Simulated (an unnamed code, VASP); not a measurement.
**HfS2: VASP beside the unnamed code**

Wanted: the spread between two codes on one cell, functional and k mesh. Of the first pair: The structure shown is the start of the unnamed-code relaxation below; VASP solves that cell, so the two are compared at the walk's first step.

Method: plane waves, with VASP 6.6.1 beside it; PBE with D3(BJ), in the unnamed code.

## 1. Starting point

The cell holds 6 atoms: 4 S and 2 Hf. Cell: a = 3.640 Å, b = 3.640 Å, c = 23.914 Å, α = 90.0°, β = 90.0°, γ = 120.0°. It derives from HfS2. As first built, before any earlier steps moved the atoms or strained the cell (in the runner's words): kind sheets cut from a layered crystal; sheets 2. Vacuum lies along c.

## 2. The unnamed code: relaxation, PBE with D3(BJ)

The unnamed code runs on its default PAW (the set named soft_2) files.

The two programs are compared at the cell with which this relaxation starts, whose forces are those of its first step.

Input file input.yaml:

```yaml
crystal:
  lattice:
    - [3.63966418, 0.0, 0.0]
    - [-1.81983209, 3.152041641, 0.0]
    - [0.0, 0.0, 23.9143686843]
  atoms:
    - { symbol: S, position: [0.333333333, 0.666666667, 0.686381016] }
    - { symbol: Hf, position: [0.0, 0.0, 0.62660929] }
    - { symbol: S, position: [0.666666667, 0.333333333, 0.566837563] }
    - { symbol: S, position: [0.333333333, 0.666666667, 0.433162437] }
    - { symbol: Hf, position: [0.0, 0.0, 0.37339071] }
    - { symbol: S, position: [0.666666667, 0.333333333, 0.313618984] }
kpoints:
  mp_grid: { grid: [6, 6, 1] }
scf:
  occupations: { method: fermi_dirac, width: 0.02 }
  n_extra_bands: 8
hamiltonian:
  xc: pbe
  pseudopotentials: { kind: paw }
  dispersion: d3bj
output:
  forces: true
  write_potential: true
  volumetric_format: []
relax:
  f_tol: 0.03
  max_steps: 45
  cell: { fix: [c, alpha, beta] }
```

On the command line:

```console
$ dft run input.yaml --threads 4 --pin off --max-ram 12288MiB --backend cpu --events-out ev --progress --plain --runs-dir out
```

Numbers of over 12 decimals in the logs are rounded to 6 here.

What it wrote:

```text
scf.n_extra_bands = 8 over 38 filled bands (N_el = 76.0): the run solves 46 bands
Engine: dft, aarch64-unknown-linux-gnu
Pseudopotentials: kind: paw
Pseudopotential: S, paw, valence charge 6, recommended cutoff 420 eV (normal), S.paw
Pseudopotential: Hf, paw, valence charge 26, recommended cutoff 420 eV (normal), Hf.paw
Functional definition: PBE
  parameter kappa = 0.804
  parameter beta = 0.066725
  exchange = pbe_x(kappa = kappa, mu = beta*pi^2/3)
  correlation = pbe_c(beta = beta)
Crystal: 6 atoms, lattice volume = 274.355 Å³
Basis set: ecut = 420 eV, 5275 PW (Γ), exchange–correlation on 50×50×320 points (8 copies of the dense FFT grid, shifted against one another)
Bands: 46, of which v1, the nominal top of the filled ones, is band 38 counted from 1 (37 counted from 0)
Symmetry: 12 space group operations
Space group: P-3m1 (ITA 164), of the structure as read, at distance tolerance 6.5e-5 Å
k-points: 7 of 36
Non-local potential: S, projectors of the file, l = 0: 2, l = 1: 2, l = 2: 2
Non-local potential: Hf, projectors of the file, l = 0: 3, l = 1: 2, l = 2: 2, l = 3: 3
PAW form: soft (Blöchl's): semilocal exchange-correlation on the pseudo side does not see the compensation charge
PAW one-centre angular grid: S, 110 points (default); XC on 64 Gauss nodes
PAW one-centre angular grid: Hf, 590 points (default); XC on 64 Gauss nodes
Initial density: superposition of atomic densities (neutral atoms: chi_scale 0, normalization atom), corrected by the library's trained network
Initial wavefunctions: pseudopotential atomic-orbital guess
Functional: x = pbe(κ = 0.804, μ = 0.219515), c = pbe(β = 0.066725)
SCF iter   1: F=—  HF=-35061.984271 eV  |F-HF|=—  |Δ(HF+E_count)|=         —  Δρ=1.03e-3  dr2=5.33e-3  ethr=1.77e-3  ⟨swp⟩=7.6  Hψ=1299  notcnv=0
preconditioner: auto → Resta (q_TF=auto, 2.203 Å⁻¹)  ε∞=3.2  [insulator: Δε(μ)=1.265 eV  Ē_g=11.715 eV  σ=0.020 eV  W_gap=1.00  n_scr=58 (ndim 8)  ℏωp=17.4 eV  f_vac=0.510  D(μ)=0.00/eV (n_scr^D=0)  ε∞_Penn≈3.2  vacuum switching on, ρ_ref=1.0e-2 e/Å³]
SCF iter   2: F=—  HF=-35061.984681 eV  |F-HF|=—  |Δ(HF+E_count)|=   4.10e-4  Δρ=6.29e-4  dr2=1.37e-3  ethr=7.01e-6  ⟨swp⟩=3.0  Hψ=766  notcnv=0  defer=16
SCF iter   3: F=—  HF=-35061.985058 eV  |F-HF|=—  |Δ(HF+E_count)|=   3.77e-4  Δρ=3.33e-4  dr2=3.52e-4  ethr=1.80e-6  ⟨swp⟩=2.0  Hψ=401  notcnv=0  defer=16
SCF iter   4: F=—  HF=-35061.985452 eV  |F-HF|=—  |Δ(HF+E_count)|=   3.94e-4  Δρ=7.87e-5  dr2=2.70e-5  ethr=4.63e-7  ⟨swp⟩=2.1  Hψ=391  notcnv=0  defer=16
SCF iter   5: F=—  HF=-35061.985550 eV  |F-HF|=—  |Δ(HF+E_count)|=   9.79e-5  Δρ=3.11e-5  dr2=4.07e-6  ethr=3.55e-8  ⟨swp⟩=2.1  Hψ=538  notcnv=0  defer=16
SCF iter   6: F=—  HF=-35061.985552 eV  |F-HF|=—  |Δ(HF+E_count)|=   1.92e-6  Δρ=9.06e-6  dr2=3.14e-7  ethr=5.35e-9  ⟨swp⟩=2.6  Hψ=522  notcnv=0  defer=16
SCF iter   7: F=-35061.985552 eV  HF=-35061.985552 eV  |F-HF|=7.66e-8  |Δ(HF+E_count)|=   4.19e-7  Δρ=3.87e-6  dr2=6.65e-8  ethr=1.32e-10  ⟨swp⟩=10.3  Hψ=2543  notcnv=0
SCF 1 converged in 7 iterations: F = -35061.985552 eV  dr2 = 6.65e-8
  greatest PAW one-centre occupation: 0.999 electrons in one spin orbital (limit 2), on the Hf atom at site 4 (counted from 0), in its partial waves of l = 0
relax step   1: F+E_penalty+E_count = -35061.98555239 eV  Δ(F+E_penalty+E_count) = +0.000e0 eV  max|allowed force component| = 2.299e-1 eV/Å  Δτ_max = 0.0000 Å  P = -0.007 GPa  Ω = 274.355 Å³  fix = [c, alpha, beta]  reactions: c +0.326 GPa  (7 SCF iters, dr2 threshold 1.00e-7 eV, accepted)
[...]
relax step   4: F+E_penalty+E_count = -35062.01288347 eV  Δ(F+E_penalty+E_count) = -3.394e-3 eV  max|allowed force component| = 4.339e-2 eV/Å  Δτ_max = 0.0430 Å  P = +0.099 GPa  Ω = 270.087 Å³  energy of the carried Pulay correction = +3.051e-4 eV  fix = [c, alpha, beta]  reactions: c -0.002 GPa  (8 SCF iters, dr2 threshold 1.90e-8 eV, accepted)
[...]
relax step   5: F+E_penalty+E_count = -35062.01362741 eV  Δ(F+E_penalty+E_count) = -7.439e-4 eV  max|allowed force component| = 5.749e-3 eV/Å  Δτ_max = 0.0378 Å  P = -0.012 GPa  Ω = 271.057 Å³  energy of the carried Pulay correction = +2.353e-4 eV  fix = [c, alpha, beta]  reactions: c +0.023 GPa  (7 SCF iters, dr2 threshold 1.18e-7 eV, accepted)
[...]
relax step   6: F+E_penalty+E_count = -35062.01337257 eV  Δ(F+E_penalty+E_count) = +2.548e-4 eV  max|allowed force component| = 5.783e-3 eV/Å  Δτ_max = 0.0000 Å  P = -0.013 GPa  Ω = 271.057 Å³  fix = [c, alpha, beta]  reactions: c +0.023 GPa  stress off target by 3.08e-2 GPa on what of the cell is left free  SCF on the basis re-selected at this cell (its energy is not comparable with the rows above)  (7 SCF iters)
basis re-selected at this cell: Δ(F+E_penalty+E_count) = +2.548e-4 eV, ΔP = -0.001 GPa vs the last step (what re-selecting the basis moved, of the pressure what is left beyond the Pulay correction that the steps carried, after the strain that the cell walked since its last selection, with what the two solves' SCF thresholds leave and, on support functions, any second-order correction that the steps lacked; it is no m [...]
SCF converged after 7 iterations
Free energy (F): -35062.013373 eV
Harris-Foulkes:  -35062.013373 eV  (|F-HF|=2.18e-11)
Internal energy: -35062.013373 eV  (E = F + TS)
E sigma→0 (E₀):  -35062.013373 eV
Fermi energy:    1.805513 eV
--- Per-component energies (eV) ---
  E_band       = -1005.862139
  E_kinetic    = 1269.081238
  E_local      = -73432.026709  (includes V_loc(G=0)·N_el)
  E_nonlocal   = -2373.685067
  E_hartree    = 35791.103580
  E_xc         = -988.302957
  E_vxc        = -881.702349  (∫ρ·V_xc dr)
  E_paw        = -16254.864018  (= ΣΔE_a)
  E_vpaw       = 2830.263373  (= ΣTr[D̂ρ^β])
  E_aug_tail   = 0.000004  (compensation charges beyond the density's cutoff)
  E_ewald      = 20928.370725
  E_disp       = -1.690167  (pairwise vdW)
  E_smearing   = -0.000000  (= −TS)
  E_closure    = 0.000000  (closes the sum)
  Σ components = -35062.013373   (vs F -35062.013373, Δ=0.00e0)
--- Forces (eV/Å), atoms counted from 1 ---
  atom   1  S      0.00000000    -0.00000000     0.00245785
  atom   2  Hf    -0.00000000     0.00000000     0.00262466
  atom   3  S      0.00000000     0.00000000     0.00578265
  atom   4  S      0.00000000    -0.00000000    -0.00578265
  atom   5  Hf    -0.00000000    -0.00000000    -0.00262466
  atom   6  S      0.00000000     0.00000000    -0.00245785
  max |Σ_I F_I| component: 8.67e-19 eV/Å
--- Stress (GPa, compression-positive) ---
       -0.030802       0.000000      -0.000000
        0.000000      -0.030802      -0.000000
       -0.000000      -0.000000       0.022951
  P = ⅓ Tr σ = -0.0129 GPa (-0.129 kbar)
--- Band table (eV; the first three rows and the last of 7) ---
  k-point 0: bands = [... 34 lower, 1.1484, 1.1484, 1.2373, 1.2373, 3.2468, 3.2468, 3.2753, 3.2753, ... 4 higher]
  k-point 1: bands = [... 34 lower, 0.4798, 0.5461, 0.6660, 1.0158, 3.1096, 3.1345, 4.0324, 4.0439, ... 4 higher]
  k-point 2: bands = [... 34 lower, 0.0509, 0.0794, 0.2220, 0.5243, 2.5765, 2.6419, 4.9305, 4.9845, ... 4 higher]
  k-point 6: bands = [... 34 lower, -0.7884, -0.5868, -0.5868, -0.4553, 3.9626, 4.0745, 4.7092, 4.7092, ... 4 higher]
--- Relaxed structure (5 steps of the walk, 4 accepted, 1 SCFs on fresh bases) ---
  F+E_penalty+E_count = -35062.01337257 eV   max|allowed force component| = 5.783e-3 eV/Å   (the final SCF, on the basis selected at the relaxed cell)
  cell:  # Å, volume = 271.0573 Å³
    - [3.617727, 0.0, 0]
    - [-1.808863, 3.133043, 0]
    - [0, 0, 23.9143686843]
  atoms:
    - { symbol: S, position: [0.333333, 0.666667, 0.681293] }
    - { symbol: Hf, position: [-2.977639935845247e-18, 0, 0.620486] }
    - { symbol: S, position: [0.666667, 0.333333, 0.559802] }
    - { symbol: S, position: [0.333333, 0.666667, 0.440198] }
    - { symbol: Hf, position: [2.977639935845249e-18, 0, 0.379514] }
    - { symbol: S, position: [0.666667, 0.333333, 0.318707] }
```

It took 11 s on 4 threads of Arm Neoverse V1, shared host; peak memory 0.69 GiB.

In the SCF lines HF is the Harris–Foulkes energy and dr2 the Hartree energy of the density residual, in eV; the loop may stop once dr2 is under the threshold and the program's other checks hold. Hψ counts applications of the Hamiltonian.

## 3. VASP: single point, PBE with D3(BJ), start cell, pair 1

The same cell, functional, mesh and smearing now go to VASP, with its own data sets.

Lines of VASP's logs that name or quote its potential files are left out.

Input file INCAR:

```
SYSTEM = HfS2
PREC = Accurate
ENCUT = 400
EDIFF = 1E-06
NELM = 120
ISMEAR = -1
SIGMA = 0.02
LREAL = .FALSE.
ALGO = Normal
GGA = PE
IVDW = 12
NBANDS = 28
LASPH = .TRUE.
LORBIT = 11
LWAVE = .FALSE.
LCHARG = .FALSE.
ISIF = 2
GGA_COMPAT = .FALSE.
EFERMI = MIDGAP
KPAR = 2
```

Input file POSCAR:

```
HfS2
1.0
    3.6396640000      0.0000000000      0.0000000000
   -1.8198320000      3.1520420000      0.0000000000
    0.0000000000      0.0000000000     23.9143690000
S Hf
4 2
Direct
    0.3333333333      0.6666666667      0.6863810205
    0.6666666667      0.3333333333      0.5668375569
    0.3333333333      0.6666666667      0.4331624430
    0.6666666667      0.3333333333      0.3136189795
    0.0000000000      0.0000000000      0.6266092992
    0.0000000000      0.0000000000      0.3733907008
```

Input file KPOINTS:

```
Automatic mesh
0
Gamma
6 6 1
0 0 0
```

Potentials, in the order of the species: S and Hf_pv (PBE family, release 64).

On the command line:

```console
$ mpirun -np 2 vasp_std
```

What it wrote:

```text
[banner, memory and clock lines left out]
running    2 mpi-ranks, on    1 nodes
 distrk:  each k-point on    1 cores,    2 groups
 distr:  one band on    1 cores,    1 groups

 POSCAR found type information on POSCAR S Hf
 POSCAR found :  2 types and       6 ions
 LDA part: xc-table for (Slater+PW92), standard interpolation
 POSCAR, INCAR and KPOINTS ok, starting setup
 FFT: planning ... GRIDC
 FFT: planning ... GRID_SOFT
 FFT: planning ... GRID
 WAVECAR not read
 entering main loop
       N       E                     dE             d eps       ncg     rms          rms(c)
DAV:   1     0.241090532099E+03    0.24109E+03   -0.18495E+04   488   0.105E+03
DAV:   2    -0.229606947538E+02   -0.26405E+03   -0.25931E+03   512   0.239E+02
DAV:   3    -0.485770795585E+02   -0.25616E+02   -0.25368E+02   460   0.706E+01
DAV:   4    -0.494985238565E+02   -0.92144E+00   -0.91768E+00   504   0.145E+01
DAV:   5    -0.495228189988E+02   -0.24295E-01   -0.24278E-01   500   0.246E+00    0.699E+01
DAV:   6    -0.460025756181E+02    0.35202E+01   -0.10991E+01   428   0.128E+01    0.496E+01
DAV:   7    -0.460631927596E+02   -0.60617E-01   -0.52006E+00   448   0.108E+01    0.711E+00
DAV:   8    -0.458125690569E+02    0.25062E+00   -0.11365E+00   420   0.520E+00    0.390E+00
DAV:   9    -0.458116491118E+02    0.91995E-03   -0.20550E-01   540   0.199E+00    0.211E+00
DAV:  10    -0.458088305967E+02    0.28185E-02   -0.39895E-02   420   0.785E-01    0.110E+00
DAV:  11    -0.458077622016E+02    0.10684E-02   -0.75877E-03   440   0.379E-01    0.170E-01
DAV:  12    -0.458078269447E+02   -0.64743E-04   -0.80539E-04   568   0.129E-01    0.353E-01
DAV:  13    -0.458078168524E+02    0.10092E-04   -0.14038E-04   428   0.509E-02    0.709E-02
DAV:  14    -0.458078808352E+02   -0.63983E-04   -0.71761E-05   440   0.342E-02    0.250E-02
DAV:  15    -0.458079429658E+02   -0.62131E-04   -0.27675E-05   420   0.176E-02    0.381E-02
DAV:  16    -0.458079897583E+02   -0.46793E-04   -0.15681E-05   380   0.122E-02    0.140E-02
DAV:  17    -0.458080267940E+02   -0.37036E-04   -0.84810E-06   360   0.779E-03    0.609E-03
DAV:  18    -0.458080394650E+02   -0.12671E-04   -0.74509E-07   300   0.295E-03    0.521E-03
DAV:  19    -0.458080843547E+02   -0.44890E-04   -0.16754E-06   312   0.381E-03    0.611E-03
DAV:  20    -0.458081007912E+02   -0.16436E-04   -0.50400E-07   264   0.187E-03    0.684E-03
DAV:  21    -0.458081147745E+02   -0.13983E-04   -0.58615E-07   276   0.180E-03    0.232E-03
DAV:  22    -0.458081222597E+02   -0.74852E-05   -0.37935E-07   268   0.142E-03    0.245E-03
DAV:  23    -0.458081237312E+02   -0.14715E-05   -0.53059E-08   232   0.633E-04    0.180E-03
DAV:  24    -0.458081246858E+02   -0.95463E-06   -0.64985E-08   220   0.565E-04
   1 F= -.47426438E+02 E0= -.47426438E+02  d E =-.204242E-14
```

From OUTCAR (step 3):

```text
ion  position               nearest neighbor table
   1  0.333  0.667  0.686-   5 2.54   5 2.54   5 2.54
   2  0.667  0.333  0.567-   5 2.54   5 2.54   5 2.54
   3  0.333  0.667  0.433-   6 2.54   6 2.54   6 2.54
   4  0.667  0.333  0.314-   6 2.54   6 2.54   6 2.54
   5  0.000  0.000  0.627-   1 2.54   1 2.54   1 2.54   2 2.54   2 2.54   2 2.54
   6  0.000  0.000  0.373-   4 2.54   4 2.54   4 2.54   3 2.54   3 2.54   3 2.54

  LATTYP: Found a hexagonal cell.
 ALAT       =     3.6396640000
 C/A-ratio  =     6.5704881000

 Subroutine GETGRP returns: Found 12 space group operations
 (whereof 12 operations were pure point group operations)

The static configuration has the point symmetry D_3d.

 Found      7 irreducible k-points:

   k-points           NKPTS =      7   k-points in BZ     NKDIM =      7   number of bands    NBANDS=     28

   dimension x,y,z NGX =    24 NGY =   24 NGZ =  160
   dimension x,y,z NGXF=    48 NGYF=   48 NGZF=  320

   ENCUT  =  400.0 eV  29.40 Ry    5.42 a.u.   5.94  5.94 39.00*2*pi/ulx,y,z

   NELECT =      44.0000    total number of electrons

 k-points in reciprocal lattice and weights: Automatic mesh
   0.00000000  0.00000000  0.00000000       0.028
   0.16666667  0.00000000  0.00000000       0.167
   0.33333333  0.00000000  0.00000000       0.167
   0.50000000  0.00000000  0.00000000       0.083
   0.16666667  0.16666667  0.00000000       0.167
   0.33333333  0.16666667  0.00000000       0.333
   0.33333333  0.33333333  0.00000000       0.056

 average (electrostatic) potential at core
       1 -92.0455       2 -92.0653       3 -92.0653       4 -92.0455       5 -44.1593
       6 -44.1593

 E-fermi :  -1.0823

 k-point     1 :       0.0000    0.0000    0.0000
  band No.  band energies     occupation
    ...
     18      -2.1560      2.00000
     19      -1.7706      2.00000
     20      -1.7706      2.00000
     21      -1.7263      2.00000
     22      -1.7263      2.00000
     23       0.3353      0.00000
     24       0.3353      0.00000
     25       0.3501      0.00000
     26       0.3501      0.00000
     27       1.0902      0.00000
    ...

 k-point     2 :       0.1667    0.0000    0.0000
  band No.  band energies     occupation
    ...
     18      -3.2143      2.00000
     19      -2.3569      2.00000
     20      -2.3528      2.00000
     21      -2.2948      2.00000
     22      -1.9333      2.00000
     23       0.2237      0.00000
     24       0.2463      0.00000
     25       1.1125      0.00000
     26       1.1189      0.00000
     27       1.5680      0.00000
    ...

 k-point     3 :       0.3333    0.0000    0.0000
  band No.  band energies     occupation
    ...
     18      -3.9989      2.00000
     19      -2.8284      2.00000
     20      -2.7531      2.00000
     21      -2.7107      2.00000
     22      -2.4081      2.00000
     23      -0.2672      0.00000
     24      -0.1961      0.00000
     25       1.9988      0.00000
     26       2.0300      0.00000
     27       2.2187      0.00000
    ...

 Edisp (eV)   -1.61831

  Total      -0.81976    -0.81976     0.14780    -0.00000    -0.00000    -0.00000
  in kB      -4.78725    -4.78726     0.86314    -0.00000    -0.00000    -0.00000
  external pressure =       -2.90 kB  Pullay stress =        0.00 kB

  energy-cutoff  :      400.00
  volume of cell :      274.35
      direct lattice vectors                 reciprocal lattice vectors
     3.639664000  0.000000000  0.000000000     0.274750636  0.158627328  0.000000000
    -1.819832000  3.152042000  0.000000000     0.000000000  0.317254656  0.000000000
     0.000000000  0.000000000 23.914369000     0.000000000  0.000000000  0.041815864

 POSITION                                       TOTAL-FORCE (eV/Angst)
 -----------------------------------------------------------------------------------
     -0.00000      2.10136     16.41437        -0.000000     -0.000000      0.115135
      1.81983      1.05068     13.55556         0.000000     -0.000000     -0.166359
     -0.00000      2.10136     10.35881         0.000000      0.000000      0.166359
      1.81983      1.05068      7.50000         0.000000      0.000000     -0.115135
      0.00000      0.00000     14.98497        -0.000000     -0.000000     -0.045892
      0.00000      0.00000      8.92940        -0.000000     -0.000000      0.045892
 -----------------------------------------------------------------------------------
    total drift:                                0.000000     -0.000000      0.000002

  FREE ENERGIE OF THE ION-ELECTRON SYSTEM (eV)
  ---------------------------------------------------
  free  energy   TOTEN  =       -47.4264380139 eV

  energy  without entropy=      -47.4264380139  energy(sigma->0) =      -47.42643801

 total charge
# of ion       s       p       d       tot
------------------------------------------
    1        1.340   2.436   0.000   3.775
    2        1.341   2.434   0.000   3.775
    3        1.341   2.434   0.000   3.775
    4        1.340   2.436   0.000   3.775
    5        0.311   6.527   1.432   8.270
    6        0.311   6.527   1.432   8.270
--------------------------------------------------
tot          5.983  22.794   2.864  31.641

[... 3 further parts left out ...]
```

(Part 1 of 2 ends here.)

[Lines on the potential files, build, host, timing and source positions are cut from VASP's logs without a mark.]

[Logs are printed without paths, hosts, clocks, repeated set-up lines and the standing remarks that a program may print on its own settings, such as how far it seeks lower states.]

[Hosts, paths, dates, database ids (printed as entryN), source tags and the programs' standing remarks are cut or masked in the printed files.]

[VASP runs that did not converge can be left out without a line of their own.]
